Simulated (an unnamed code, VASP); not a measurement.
**Cross-check of TaS2 between VASP and the unnamed code**

Aim: how closely do two programs agree when they are given the same cell, functional and k mesh? The structure shown comes from an earlier run, which isn't shown and may have moved the atoms alone.

Method: plane waves, with VASP 6.6.1 beside it; LDA, in the unnamed code.

## 1. The starting structure

The structure is hexagonal, space group P6_3/mmc (No. 194). The conventional cell has a = 3.272 Å, b = 3.272 Å, c = 11.517 Å, α = 90.00°, β = 90.00°, γ = 120.00°. Ta has 6 S at 2.44 Å nearest. S has 3 Ta at 2.44 Å nearest. Farther neighbours and most contacts between anions are not listed.

## 2. The unnamed code: elastic constants, LDA

The unnamed code runs on its default PAW (the set named soft_2) files.

Elastic constants are differences of stresses under small strains, so they test the stress and the mesh.

File input.yaml:

```yaml
crystal:
  lattice:
    - [3.2717943196, 0.0, 0.0]
    - [-1.6358971598, 2.8334569967, 0.0]
    - [0.0, 0.0, 11.5174913659]
  atoms:
    - { symbol: Ta, position: [0.0, 0.0, 0.25] }
    - { symbol: Ta, position: [0.0, 0.0, 0.75] }
    - { symbol: S, position: [0.3333333333, 0.6666666667, 0.1154175588] }
    - { symbol: S, position: [0.6666666667, 0.3333333333, 0.6154175588] }
    - { symbol: S, position: [0.3333333333, 0.6666666667, 0.3845824412] }
    - { symbol: S, position: [0.6666666667, 0.3333333333, 0.8845824412] }
kpoints:
  mp_grid: { grid: [9, 9, 2] }
hamiltonian:
  xc: lda
scf:
  occupations: { method: methfessel_paxton, width: 0.25 }
output:
  forces: true
  stress: true
  eigenvalues: true
elastic:
  mode: relaxed_ion
  stencil: two_point
  amplitude: 0.01
```

Started as:

```
> dft run input.yaml --threads 4 --pin off --max-ram 16384MiB --backend cpu --events-out ev --progress --plain --runs-dir out
```

Numbers of over 12 decimals in the logs are rounded to 6 here.

Output:

```text
Engine: dft, x86_64-unknown-linux-gnu
Pseudopotentials: kind: paw
Pseudopotential: Ta, paw, valence charge 13, recommended cutoff 420 eV (normal), Ta.paw
Pseudopotential: S, paw, valence charge 6, recommended cutoff 420 eV (normal), S.paw
Functional definition: SPW92
  exchange = slater_x
  correlation = pw_c
Crystal: 6 atoms, lattice volume = 106.773 Å³
Basis set: ecut = 420 eV, 2103 PW (Γ)
Bands: 31, of which v1, the nominal top of the filled ones, is band 25 counted from 1 (24 counted from 0)
Symmetry: 24 space group operations
Space group: P63/mmc (ITA 194), of the structure as read, at distance tolerance 4.7e-5 Å
k-points: 24 of 162
Non-local potential: Ta, projectors of the file, l = 0: 3, l = 1: 2, l = 2: 2, l = 3: 1
Non-local potential: S, projectors of the file, l = 0: 2, l = 1: 2, l = 2: 2
PAW form: soft (Blöchl's): semilocal exchange-correlation on the pseudo side does not see the compensation charge
PAW frozen core: Ta, regenerated for the run's functional, and the local potential with it (the file was generated under x = pbe(κ = 0.804, μ = 0.219515), c = pbe(β = 0.066725))
PAW frozen core: S, regenerated for the run's functional, and the local potential with it (the file was generated under x = pbe(κ = 0.804, μ = 0.219515), c = pbe(β = 0.066725))
PAW one-centre angular grid: Ta, 590 points (default); XC on 64 Gauss nodes
PAW one-centre angular grid: S, 110 points (default); XC on 64 Gauss nodes
Initial density: superposition of atomic densities (neutral atoms: chi_scale 0, normalization atom), corrected by the library's trained network
Initial wavefunctions: pseudopotential atomic-orbital guess
Functional: x = slater, c = lda
SCF iter   1: F=—  HF=-22850.167412 eV  |F-HF|=—  |Δ(HF+E_count)|=         —  Δρ=9.36e-3  dr2=1.66e-1  ethr=1.77e-3  ⟨swp⟩=5.0  Hψ=3212  notcnv=0
preconditioner: auto → Kerker (q_TF=auto, 2.404 Å⁻¹)  [metal: Δε(μ)=0.123 eV  Ē_g=8.322 eV  σ=0.250 eV  W_gap=0.39  n_scr=26 (ndim 8)  ℏωp=21.0 eV  f_vac=0.002  D(μ)=4.11/eV (n_scr^D=38)]
SCF iter   2: F=—  HF=-22850.149394 eV  |F-HF|=—  |Δ(HF+E_count)|=   1.80e-2  S|Δr|=    0.00e0  Δρ=5.22e-3  dr2=4.77e-2  ethr=3.32e-4  ⟨swp⟩=1.0  Hψ=936  notcnv=0
SCF iter   3: F=—  HF=-22850.142120 eV  |F-HF|=—  |Δ(HF+E_count)|=   7.27e-3  S|Δr|=    0.00e0  Δρ=5.12e-4  dr2=2.41e-4  ethr=9.54e-5  ⟨swp⟩=2.0  Hψ=936  notcnv=0
SCF iter   4: F=—  HF=-22850.142123 eV  |F-HF|=—  |Δ(HF+E_count)|=   2.08e-6  S|Δr|=    0.00e0  Δρ=9.23e-5  dr2=2.28e-5  ethr=4.82e-7  ⟨swp⟩=2.0  Hψ=1121  notcnv=0
SCF iter   5: F=—  HF=-22850.142121 eV  |F-HF|=—  |Δ(HF+E_count)|=   1.04e-6  S|Δr|=    0.00e0  Δρ=3.22e-5  dr2=3.36e-6  ethr=4.56e-8  ⟨swp⟩=1.9  Hψ=896  notcnv=0
SCF iter   6: F=—  HF=-22850.142122 eV  |F-HF|=—  |Δ(HF+E_count)|=   6.41e-7  S|Δr|=    0.00e0  Δρ=6.93e-6  dr2=1.27e-7  ethr=6.73e-9  ⟨swp⟩=2.2  Hψ=997  notcnv=0
SCF iter   7: F=—  HF=-22850.142122 eV  |F-HF|=—  |Δ(HF+E_count)|=   2.27e-8  S|Δr|=    0.00e0  Δρ=1.48e-6  dr2=3.14e-9  ethr=2.55e-10  ⟨swp⟩=2.0  Hψ=1034  notcnv=0
SCF iter   8: F=—  HF=-22850.142122 eV  |F-HF|=—  |Δ(HF+E_count)|=  2.04e-10  S|Δr|=    0.00e0  Δρ=2.78e-7  dr2=1.20e-10  ethr=6.27e-12  ⟨swp⟩=2.0  Hψ=1122  notcnv=0
SCF iter   9: F=—  HF=-22850.142122 eV  |F-HF|=—  |Δ(HF+E_count)|=  2.18e-11  S|Δr|=    0.00e0  Δρ=2.93e-8  dr2=9.41e-13  ethr=2.39e-13 (applied; sched 1.00e-12)  ⟨swp⟩=2.0  Hψ=1022  notcnv=0
SCF iter  10: F=-22850.142122 eV  HF=-22850.142122 eV  |F-HF|=7.28e-12  |Δ(HF+E_count)|=  1.46e-11  S|Δr|=    0.00e0  Δρ=7.55e-9  dr2=6.39e-14  ethr=1.00e-12  ⟨swp⟩=10.2  Hψ=3337  notcnv=0
SCF 1 converged in 10 iterations: F = -22850.142122 eV  dr2 = 6.39e-14
  greatest PAW one-centre occupation: 1.000 electrons in one spin orbital (limit 2), on the Ta atom at site 1 (counted from 0), in its partial waves of l = 0
Crystal: 6 atoms, lattice volume = 105.705 Å³
Basis set: ecut = 420 eV, 2099 PW (Γ)
Symmetry: 8 space group operations
k-points: 50 of 162
Initial density: handed on by an earlier stage of this run
Initial wavefunctions: pseudopotential atomic-orbital guess (no wavefunctions were taken with the density)
[...]
preconditioner: auto → Kerker (q_TF=auto, 2.408 Å⁻¹)  [metal: Δε(μ)=0.074 eV  Ē_g=8.475 eV  σ=0.250 eV  W_gap=0.24  n_scr=26 (ndim 8)  ℏωp=21.1 eV  f_vac=0.001  D(μ)=4.08/eV (n_scr^D=38)]
[...]
SCF 32 converged in 8 iterations: F = -22850.141372 eV  dr2 = 1.19e-14
relax step   4: F+E_penalty+E_count = -22850.14137179 eV  Δ(F+E_penalty+E_count) = -7.116e-8 eV  max|allowed force component| = 6.208e-5 eV/Å  Δτ_max = 0.0002 Å  (8 SCF iters, accepted)
SCF iter   1: F=—  HF=-22850.141372 eV  |F-HF|=—  |Δ(HF+E_count)|=         —  Δρ=3.01e-6  dr2=8.79e-9  ethr=3.01e-10  ⟨swp⟩=8.9  Hψ=8407  notcnv=0  defer=25
SCF iter   2: F=—  HF=-22850.141372 eV  |F-HF|=—  |Δ(HF+E_count)|=  9.35e-10  S|Δr|=    0.00e0  Δρ=1.63e-6  dr2=3.24e-9  ethr=1.76e-11  ⟨swp⟩=1.0  Hψ=1951  notcnv=0  defer=25
SCF iter   3: F=—  HF=-22850.141372 eV  |F-HF|=—  |Δ(HF+E_count)|=  4.66e-10  S|Δr|=    0.00e0  Δρ=1.52e-7  dr2=2.33e-10  ethr=6.48e-12  ⟨swp⟩=2.3  Hψ=2182  notcnv=0  defer=25
SCF iter   4: F=—  HF=-22850.141372 eV  |F-HF|=—  |Δ(HF+E_count)|=  3.64e-11  S|Δr|=    0.00e0  Δρ=8.19e-8  dr2=3.53e-11  ethr=4.66e-13 (applied; sched 1.00e-12)  ⟨swp⟩=1.2  Hψ=1579  notcnv=0  defer=43
SCF iter   5: F=—  HF=-22850.141372 eV  |F-HF|=—  |Δ(HF+E_count)|=  2.18e-11  S|Δr|=    0.00e0  Δρ=2.20e-8  dr2=3.71e-12  ethr=7.05e-14 (applied; sched 1.00e-12)  ⟨swp⟩=1.8  Hψ=1673  notcnv=0  defer=50
SCF iter   6: F=—  HF=-22850.141372 eV  |F-HF|=—  |Δ(HF+E_count)|=  3.64e-12  S|Δr|=    0.00e0  Δρ=7.65e-9  dr2=2.65e-13  ethr=7.41e-15 (applied; sched 1.00e-12)  ⟨swp⟩=2.1  Hψ=1977  notcnv=0  defer=50
SCF iter   7: F=-22850.141372 eV  HF=-22850.141372 eV  |F-HF|=3.64e-12  |Δ(HF+E_count)|=  7.28e-12  S|Δr|=    0.00e0  Δρ=2.29e-9  dr2=1.91e-14  ethr=1.00e-12  ⟨swp⟩=4.1  Hψ=4869  notcnv=0
SCF 33 converged in 7 iterations: F = -22850.141372 eV  dr2 = 1.91e-14
relax step   5: F+E_penalty+E_count = -22850.14137180 eV  Δ(F+E_penalty+E_count) = -1.321e-9 eV  max|allowed force component| = 2.046e-6 eV/Å  Δτ_max = 0.0000 Å  (7 SCF iters, accepted)
iter 1 solved again at ethr=1.00e-12 eV; its pass at ethr=3.10e-3 eV (dr2=1.97e-14 eV) is discarded
SCF iter   1: F=—  HF=-22850.141372 eV  |F-HF|=—  |Δ(HF+E_count)|=         —  Δρ=2.28e-9  dr2=1.88e-14  ethr=1.00e-12  ⟨swp⟩=4.6  Hψ=7558  notcnv=1
SCF iter   2: F=-22850.141372 eV  HF=-22850.141372 eV  |F-HF|=1.09e-11  |Δ(HF+E_count)|=  1.46e-11  S|Δr|=    0.00e0  Δρ=1.53e-9  dr2=9.69e-15  ethr=1.00e-12  ⟨swp⟩=4.5  Hψ=5570  notcnv=0
SCF 34 converged in 2 iterations: F = -22850.141372 eV  dr2 = 9.69e-15
SCF converged after 10 iterations
Stability not checked: this state was not tested for a lower state beside it, because cold or Methfessel-Paxton smearing, or corrected tetrahedra, fill the levels in a way that the test cannot read (fill_not_monotonic; see scf.lower_state_search)
Free energy (F): -22850.142122 eV
Harris-Foulkes:  -22850.142122 eV  (|F-HF|=7.28e-12)
Internal energy: -22850.141880 eV  (E = F + TS)
E sigma→0 (E₀):  -22850.142062 eV
Entropy (-TS):   -0.000242 eV (-0.040 meV/atom)
Fermi energy:    10.695122 eV
--- Per-component energies (eV) ---
  E_band       = -328.319889
  E_kinetic    = 1168.567366
  E_local      = -2546.053435  (includes V_loc(G=0)·N_el)
  E_nonlocal   = 158.846669
  E_hartree    = 956.792258
  E_xc         = -822.433908
  E_vxc        = -763.871712  (∫ρ·V_xc dr)
  E_paw        = -18573.775480  (= ΣΔE_a)
  E_vpaw       = -259.393606  (= ΣTr[D̂ρ^β])
  E_aug_tail   = 0.000309  (compensation charges beyond the density's cutoff)
  E_ewald      = -3193.216256
  E_core_change = 1.130596  (= ΣΔE_core)
  E_smearing   = -0.000242  (= −TS)
  E_closure    = -0.000000  (closes the sum)
  Σ components = -22850.142122   (vs F -22850.142122, Δ=0.00e0)
--- Forces (eV/Å), atoms counted from 1 ---
  atom   1  Ta     0.00000000    -0.00000000    -0.00000000
  atom   2  Ta     0.00000000     0.00000000     0.00000000
  atom   3  S     -0.00000000     0.00000000     0.00003604
  atom   4  S     -0.00000000    -0.00000000     0.00003604
  atom   5  S      0.00000000     0.00000000    -0.00003604
  atom   6  S     -0.00000000    -0.00000000    -0.00003604
  max |Σ_I F_I| component: 3.24e-17 eV/Å
--- Stress (GPa, compression-positive) ---
       -0.008244       0.000000      -0.000000
        0.000000      -0.008244       0.000000
       -0.000000       0.000000      -0.014159
  P = ⅓ Tr σ = -0.0102 GPa (-0.102 kbar)
--- Band table (eV; the first three rows and the last of 24) ---
  k-point 0: bands = [... 21 lower, 9.4091, 9.4091, 10.8885, 11.1630, 12.5316, 13.8254, 13.8254, 14.0096, ... 2 higher]
  k-point 1: bands = [... 21 lower, 9.3788, 9.3788, 9.3788, 12.2092, 12.2092, 13.8792, 13.8792, 13.8792, ... 2 higher]
  k-point 2: bands = [... 21 lower, 9.1587, 9.3146, 10.7577, 11.0975, 11.9303, 13.7163, 13.8140, 13.9430, ... 2 higher]
  k-point 23: bands = [... 21 lower, 7.8379, 8.7848, 8.7848, 11.4408, 11.4408, 13.1693, 13.1693, 14.5485, ... 2 higher]
--- Elastic constants: 3 strain directions × 2 members + reference (group order 24) ---
  dense FFT box of the reference and of every strained cell: 24×24×80
  strains applied: 11, 33, 23; error gains: componentwise 1.00 (the most a stress slope's error grows in a printed constant), spectral 1.41 (1 for all six strains in a standard setting)
  C = ∂σ_k/∂η_j (tension-positive GPa; Voigt order 11 22 33 23 13 12):
       219.321     70.803     12.551      0.000      0.000     -0.000
        70.803    219.321     12.551     -0.000      0.000      0.000
        12.539     12.539     52.563      0.000     -0.000      0.000
        -0.000      0.000      0.000     22.056      0.000      0.000
        -0.000      0.000     -0.000      0.000     22.056      0.000
        -0.000      0.000     -0.000      0.000     -0.000     74.259
  reference stress σ⁰ (GPa):      0.008      0.008      0.014     -0.000      0.000     -0.000
  C* (energy form; C + prestress term) asymmetry max|C*_kj − C*_jk| = 6.090e-3 GPa — a small one proves nothing (zero by symmetry where the batch's group is 432, −43m or m−3m); a large one is finite-difference/SCF noise where every solve meets its electron count
  moduli (Voigt/Reuss/Hill, GPa): K = 75.89/43.28/59.58   G = 50.03/33.76/41.89   E = 101.82   ν = 0.215
  mechanically stable: yes (min eigenvalue of sym C = 22.06 GPa)
  strain η (Voigt 11):  stress-route row diagonal C_11 = 219.32 GPa, energy-path curvature d²(F+E_count+ΔE)/dδ²/Ω₀ = 219.24 GPa
         δ    σ_11 (GPa)             F (eV)   n_scf  n_hpsi   n_pw
    -1.000e-2      -2.2575      -22850.1346967       2   13786   2100   relax 6 steps, max|allowed force component| 2.58e-5 eV/Å
     1.000e-2       2.1290      -22850.1349081       2   13837   2152   relax 3 steps, max|allowed force component| 4.04e-5 eV/Å
  strain η (Voigt 33):  stress-route row diagonal C_33 = 52.56 GPa, energy-path curvature d²(F+E_count+ΔE)/dδ²/Ω₀ = 52.40 GPa
         δ    σ_33 (GPa)             F (eV)   n_scf  n_hpsi   n_pw
    -1.000e-2      -0.5824      -22850.1403070       2    6522   2108   relax 4 steps, max|allowed force component| 1.97e-5 eV/Å
     1.000e-2       0.4689      -22850.1404324       2    6516   2163   relax 4 steps, max|allowed force component| 6.07e-8 eV/Å
  strain η (Voigt 23):  stress-route row diagonal C_44 = 22.06 GPa, energy-path curvature d²(F+E_count+ΔE)/dδ²/Ω₀ = 22.08 GPa
         δ    σ_23 (GPa)             F (eV)   n_scf  n_hpsi   n_pw
    -1.000e-2      -0.2206      -22850.1413718       2   13974   2128   relax 5 steps, max|allowed force component| 4.87e-5 eV/Å
     1.000e-2       0.2205      -22850.1413718       2   13976   2128   relax 5 steps, max|allowed force component| 2.05e-6 eV/Å
```

The job ended after 17 s (4 threads of AMD EPYC 9R45 (Zen 5), shared host; peak memory 0.58 GiB).

(Part 1 of 2 ends here.)

[Lines on the potential files, build, host, timing and source positions are cut from VASP's logs without a mark.]

[Logs are printed without paths, hosts, clocks, repeated set-up lines and the standing remarks that a program may print on its own settings, such as how far it seeks lower states.]

[Hosts, paths, dates, database ids (printed as entryN), source tags and the programs' standing remarks are cut or masked in the printed files.]

[VASP runs that did not converge can be left out without a line of their own.]
